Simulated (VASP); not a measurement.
# BaSbPt (P-6m2) in VASP: single point with r2SCAN

Aim: the single point of BaSbPt with r2SCAN.

Everything below comes from runs of VASP 6.6.1. Logs are shortened: lines on timing, memory, paths and dates and some standing lists are left out, and cuts for length are marked.

## (1) The cell of the first run

Symmetry: P-6m2, No. 187, hexagonal system. Conventional cell: a = 4.624 Å, b = 4.624 Å, c = 5.116 Å, α = 90.00°, β = 90.00°, γ = 120.00°. Ba (site symmetry -6m2) has 6 Sb at 3.70 Å and 6 Pt at 3.70 Å and 6 Ba at 4.62 Å within 4.9 Å. Within 3.5 Å of Sb (site symmetry -6m2) lie 3 Pt at 2.67 Å. Within 3.5 Å of Pt (site symmetry -6m2) lie 3 Sb at 2.67 Å.

## (2) Single point, r2SCAN

Input file POSCAR:

```
BaSbPt
1.0
    4.6244542361      0.0000000000      0.0000000000
   -2.3122271180      4.0048948471      0.0000000000
    0.0000000000      0.0000000000      5.1162532911
Ba Sb Pt
1 1 1
Direct
    0.0000000000      0.0000000000      0.0000000000
    0.6666666667      0.3333333333      0.5000000000
    0.3333333333      0.6666666667      0.5000000000
```

Input file INCAR.step1:

```
PREC = Accurate ; ENCUT = 520
ISMEAR = 0 ; SIGMA = 0.1
LREAL = F ; LASPH = T
NELM = 60 ; NBANDS = 20
GGA = PE ; ALGO = Normal
EDIFF = 1E-4 ; LWAVE = T
LCHARG = F
```

Input file INCAR.step2:

```
PREC = Accurate ; ENCUT = 520
EDIFF = 1E-6 ; ISMEAR = 0
SIGMA = 0.1 ; LREAL = F
LASPH = T ; NELM = 60
ALGO = Normal ; ISIF = 2
LWAVE = F ; LCHARG = F
METAGGA = R2SCAN ; LMIXTAU = T
NBANDS = 20 ; ISTART = 1
```

Input file KPOINTS:

```
Automatic mesh
0
Gamma
  12 12 8
```

Potentials or basis: VASP PAW PBE potentials, release 64 (Ba_sv, Sb, Pt).

Run with:

```bash
$ cat potpaw_PBE.64/Ba_sv/POTCAR potpaw_PBE.64/Sb/POTCAR potpaw_PBE.64/Pt/POTCAR > POTCAR
$ cp INCAR.step1 INCAR
$ mpirun -np 1 vasp_std > vasp.out
$ cp INCAR.step2 INCAR
$ mpirun -np 1 vasp_std > vasp.out
```

OUTCAR:

```text
PREC = Accurate
   ENCUT = 520
   EDIFF = 1E-6
   ISMEAR = 0
   LREAL = F
   LASPH = T
   NELM = 60
   ISIF = 2
   METAGGA = R2SCAN
   ISTART = 1

 ion  position               nearest neighbor table
   1  0.000  0.000  0.000-   2 3.70   3 3.70   2 3.70   3 3.70   3 3.70   3 3.70   2 3.70   2 3.70
                             2 3.70   2 3.70   3 3.70   3 3.70
   2  0.667  0.333  0.500-   3 2.67   3 2.67   3 2.67   1 3.70   1 3.70   1 3.70   1 3.70   1 3.70
                             1 3.70
   3  0.333  0.667  0.500-   2 2.67   2 2.67   2 2.67   1 3.70   1 3.70   1 3.70   1 3.70   1 3.70
                             1 3.70

  LATTYP: Found a hexagonal cell.
 ALAT       =     4.6244542361
 C/A-ratio  =     1.1063474801

  Lattice vectors:

 A1 = (   4.6244542361,   0.0000000000,   0.0000000000)
 A2 = (  -2.3122271180,   4.0048948471,   0.0000000000)
 A3 = (   0.0000000000,   0.0000000000,   5.1162532911)

Analysis of symmetry for initial positions (statically):
=====================================================================
 Subroutine PRICEL returns:
 Original cell was already a primitive cell.

 Routine SETGRP: Setting up the symmetry group for a
 hexagonal supercell.

 Subroutine GETGRP returns: Found 12 space group operations
 (whereof 12 operations were pure point group operations)
 out of a pool of 24 trial point group operations.

The static configuration has the point symmetry D_3h.

Analysis of symmetry for dynamics (positions and initial velocities):
=====================================================================
 Subroutine PRICEL returns:
 Original cell was already a primitive cell.

 Routine SETGRP: Setting up the symmetry group for a
 hexagonal supercell.

 Subroutine GETGRP returns: Found 12 space group operations
 (whereof 12 operations were pure point group operations)
 out of a pool of 24 trial point group operations.

The dynamic configuration has the point symmetry D_3h.

 Subroutine INISYM returns: Found 12 space group operations
 (whereof 12 operations are pure point group operations),
 and found     1 'primitive' translations

----------------------------------------------------------------------------------------

                                     Primitive cell

  volume of cell :      94.7553

  direct lattice vectors                    reciprocal lattice vectors
     4.624454236  0.000000000  0.000000000     0.216241733  0.124847223  0.000000000
    -2.312227118  4.004894847  0.000000000     0.000000000  0.249694446  0.000000000
     0.000000000  0.000000000  5.116253291     0.000000000  0.000000000  0.195455530

  length of vectors
     4.624454236  4.624454236  5.116253291     0.249694446  0.249694446  0.195455530

  position of ions in fractional coordinates (direct lattice)
     0.000000000  0.000000000  0.000000000
     0.666666667  0.333333333  0.500000000
     0.333333333  0.666666667  0.500000000

  ion indices of the primitive-cell ions
   primitive index   ion index
                 1           1
                 2           2
                 3           3

----------------------------------------------------------------------------------------

 KPOINTS: Automatic mesh

Automatic generation of k-mesh.
 Grid dimensions read from file:
 generate k-points for:   12   12    8

 Generating k-lattice:

  Cartesian coordinates                     Fractional coordinates (reciprocal lattice)
     0.018020144  0.010403935  0.000000000     0.083333333 -0.000000000  0.000000000
     0.000000000  0.020807870  0.000000000     0.000000000  0.083333333  0.000000000
     0.000000000  0.000000000  0.024431941     0.000000000  0.000000000  0.125000000

  Length of vectors
     0.020807870  0.020807870  0.024431941

  Shift w.r.t. Gamma in fractional coordinates (k-lattice)
     0.000000000  0.000000000  0.000000000

 Subroutine IBZKPT returns following result:
 ===========================================

 Found     95 irreducible k-points:

 Following reciprocal coordinates:
            Coordinates               Weight
  0.000000  0.000000  0.000000      1.000000
  0.083333 -0.000000  0.000000      6.000000
  0.166667 -0.000000  0.000000      6.000000
  0.250000  0.000000  0.000000      6.000000
  0.333333 -0.000000  0.000000      6.000000
  0.416667  0.000000  0.000000      6.000000
[... 16 lines left out ...]
  0.250000  0.000000  0.125000     12.000000
  0.333333 -0.000000  0.125000     12.000000
 [... further k-points ...]
   k-points           NKPTS =     95   k-points in BZ     NKDIM =     95   number of bands    NBANDS=     20
   number of dos      NEDOS =    301   number of ions     NIONS =      3
   total plane-waves  NPLWV =  51840
   dimension x,y,z NGX =    36 NGY =   36 NGZ =   40
   dimension x,y,z NGXF=    72 NGYF=   72 NGZF=   80
   ions per type =               1   1   1
   NGX,Y,Z   is equivalent  to a cutoff of  12.94, 12.94, 13.00 a.u.
   NGXF,Y,Z  is equivalent  to a cutoff of  25.88, 25.88, 25.99 a.u.
 SYSTEM =  unknown system
   PREC   = accura    normal or accurate (medium, high low for compatibility)
   ISTART =      1    job   : 0-new  1-cont  2-samecut
   ICHARG =      0    charge: 1-file 2-atom 10-const
   ISPIN  =      1    spin polarized calculation?
   LNONCOLLINEAR =      F non collinear calculations
   LSORBIT =      F    spin-orbit coupling
   LASPH  =      T    aspherical Exc in radial PAW
   ENCUT  =  520.0 eV  38.22 Ry    6.18 a.u.   8.60  8.60  9.51*2*pi/ulx,y,z
   NELM   =     60;   NELMIN=  2; NELMDL=  0     # of ELM steps
   EDIFF  = 0.1E-05   stopping-criterion for ELM
   LREAL  =      F    real-space projection
   EDIFFG = 0.1E-04   stopping-criterion for IOM
   NSW    =      0    number of steps for IOM
   IBRION =     -1    ionic relax: 0-MD 1-quasi-New 2-CG
   NFREE  =      0    steps in history (QN), initial steepest desc. (CG)
   ISIF   =      2    stress and relaxation
   ISYM   =      2    0-nonsym 1-usesym 2-fastsym
   POTIM  = 0.5000    time-step for ionic-motion
   TEBEG  =    0.0;   TEEND  =   0.0 temperature during run
   PSTRESS=    0.0 pullay stress
   NELECT =      25.0000    total number of electrons
   NUPDOWN=      -1.0000    fix difference up-down
   EMIN   =  10.00;   EMAX   =-10.00  energy-range for DOS
   EFERMI =   0.00;   METHOD = LEGACY
   ISMEAR =     0;   SIGMA  =   0.10  broadening in eV -4-tet -1-fermi 0-gaus
   EFERMI_NEDOS =   21; number of points for ismear=-14 and -15
   IALGO  =     38    algorithm
   IMIX   =      4    mixing-type and parameters
     AMIX     =   0.40;   BMIX     =  1.00
     AMIX_MAG =   1.60;   BMIX_MAG =  1.00
  volume/ion in A,a.u.               =      31.59       213.15
  Fermi-wavevector in a.u.,A,eV,Ry     =   1.049994  1.984202 15.000261  1.102488
  Thomas-Fermi vector in A             =   2.184980
   LORBIT       =      0    0 simple, 1 ext, 2 COOP (PROOUT), +10 PAW based schemes
   METAGGA = R2SCAN    functional components
   LHFCALC =     F    Hartree Fock is set to
   AEXX    =    0.0000 exact exchange contribution
   IVDW    =     0    specifies the selected vdW correction
   LEPSILON=     F    determine dielectric tensor
   LRPA    =     F    only Hartree local field effects (RPA)
 non-spin polarized calculation
 Gauss-broadening in eV      SIGMA  =   0.10
  energy-cutoff  :      520.00
  volume of cell :       94.76
 maximum number of plane-waves:      2581
 NGX is ok and might be reduce to    36
   NGX = 17   NGY = 17   NGZ = 19

 number of electron      24.9999997 magnetization

 Free energy of the ion-electron system (eV)
  ---------------------------------------------------
  ext. energy  EPLUGINS =         0.00000000
  ---------------------------------------------------
  free energy    TOTEN  =      -106.82414674 eV

  energy without entropy =     -106.81212098  energy(sigma->0) =     -106.81813386

 E-fermi :   4.5872     XC(G=0):  -9.9709

 val. band max:        4.5658400056   @ k =   0.1667   0.1667   0.5000
 cond. band min:       4.5875426404   @ k =   0.3333   0.1667   0.0000
 fundamental gap:      0.0217026347
 Fermi energy:         4.5872261555

 k-point     1 :       0.0000    0.0000    0.0000
  band No.  band energies     occupation
      1     -24.1695      2.00000
      2      -8.9200      2.00000
      3      -8.8750      2.00000
      4      -8.8750      2.00000
      5      -5.6588      2.00000
      6       0.4833      2.00000
[... 12 lines left out ...]
     19       9.5811      0.00000
     20      10.2536      0.00000

 k-point     2 :       0.0833   -0.0000    0.0000
  band No.  band energies     occupation
      1     -24.1681      2.00000
      2      -8.9163      2.00000
      3      -8.9019      2.00000
      4      -8.8795      2.00000
      5      -5.5948      2.00000
      6       0.4243      2.00000
[... 12 lines left out ...]
     19       9.3017      0.00000
     20      10.1803      0.00000

 k-point     3 :       0.1667   -0.0000    0.0000
  band No.  band energies     occupation
      1     -24.1646      2.00000
      2      -8.9725      2.00000
      3      -8.9061      2.00000
      4      -8.8918      2.00000
      5      -5.4169      2.00000
      6       0.2703      2.00000
[... 12 lines left out ...]
     19       9.4131      0.00000
     20      10.3878      0.00000

 k-point     4 :       0.2500    0.0000    0.0000
  band No.  band energies     occupation
      1     -24.1597      2.00000
      2      -9.0628      2.00000
      3      -8.9084      2.00000
      4      -8.8921      2.00000
      5      -5.1635      2.00000
      6       0.0755      2.00000
[... 12 lines left out ...]
     19       9.2399      0.00000
     20      10.9064      0.00000

 k-point     5 :       0.3333   -0.0000    0.0000
  band No.  band energies     occupation
      1     -24.1547      2.00000
      2      -9.1474      2.00000
      3      -8.9248      2.00000
      4      -8.8780      2.00000
      5      -4.8921      2.00000
      6      -0.1039      2.00000
[... 12 lines left out ...]
     19       9.3617      0.00000
     20      11.5957      0.00000
[... 353 lines left out ...]
      6       0.4196      2.00000
[... 12 lines left out ...]
     19       9.5715      0.00000
     20      10.2514      0.00000

 k-point    22 :       0.1667   -0.0000    0.1250
  band No.  band energies     occupation
      1     -24.1641      2.00000
      2      -8.9796      2.00000
      3      -8.9302      2.00000
      4      -8.8903      2.00000
      5      -5.3556      2.00000
      6       0.2808      2.00000
[... 12 lines left out ...]
     19       9.6129      0.00000
     20      10.1266      0.00000

 k-point    23 :       0.2500    0.0000    0.1250
  band No.  band energies     occupation
      1     -24.1592      2.00000
      2      -9.0590      2.00000
      3      -8.9174      2.00000
      4      -8.9069      2.00000
      5      -5.1282      2.00000
      6       0.1029      2.00000
[... 12 lines left out ...]
     19       9.7115      0.00000
     20      10.4405      0.00000

 k-point    24 :       0.3333   -0.0000    0.1250
  band No.  band energies     occupation
      1     -24.1543      2.00000
      2      -9.1393      2.00000
      3      -8.9234      2.00000
      4      -8.8988      2.00000
      5      -4.8838      2.00000
      6      -0.0657      2.00000
[... 12 lines left out ...]
     19       9.8500      0.00000
     20      10.9070      0.00000

 [... further k-points ...]
[... 5 lines left out ...]
  --------------------------------------------------------------------------------------
  -------------------------------------------------------------------------------------
  Total       -1.6724192     -1.6724192     -1.5285913     -0.0000000      0.0000000      0.0000000
  in kB      -28.2782219    -28.2782219    -25.8462967     -0.0000000      0.0000000      0.0000000
  external PRESSURE =     -27.4675802 kB  Pullay stress =       0.0000000 kB

 VOLUME and BASIS-vectors are now :
 -----------------------------------------------------------------------------
  energy-cutoff  :      520.00
  volume of cell :       94.76
      direct lattice vectors                 reciprocal lattice vectors
     4.624454236  0.000000000  0.000000000     0.216241733  0.124847223  0.000000000
    -2.312227118  4.004894847  0.000000000     0.000000000  0.249694446  0.000000000
     0.000000000  0.000000000  5.116253291     0.000000000  0.000000000  0.195455530

 POSITION                                       TOTAL-FORCE (eV/Angst)
 -----------------------------------------------------------------------------------
      0.00000      0.00000      0.00000        -0.000000      0.000000      0.000000
      2.31223      1.33496      2.55813         0.000000      0.000000      0.000000
     -0.00000      2.66993      2.55813        -0.000000     -0.000000      0.000000
 -----------------------------------------------------------------------------------
    total drift:                               -0.000000      0.000000     -0.000000

  FREE ENERGIE OF THE ION-ELECTRON SYSTEM (eV)
  ---------------------------------------------------
  free  energy   TOTEN  =      -106.8241467391 eV

  energy  without entropy=     -106.8121209817  energy(sigma->0) =     -106.81813386
```

It took 7.7 min on 1 thread of Intel Xeon Platinum 8259CL at 2.50GHz (Skylake/Cascade Lake), shared host; peak memory 0.39 GiB.

What came out:

| Property | Result |
| --- | --- |
| Free energy | -106.8241 eV |
| Pressure | -2.7 GPa |
| Band gap on the k mesh | zero (an odd number of electrons rules out a gap without spin polarisation) |

Stress tensor (GPa, compression positive):
```
-2.83  0.00  0.00
 0.00 -2.83  0.00
 0.00  0.00 -2.58
```

Caveat: the PAW data sets were made with another functional, which shifts forces and pressure a little; spin-orbit coupling is left out, which moves the levels of the heavy elements.
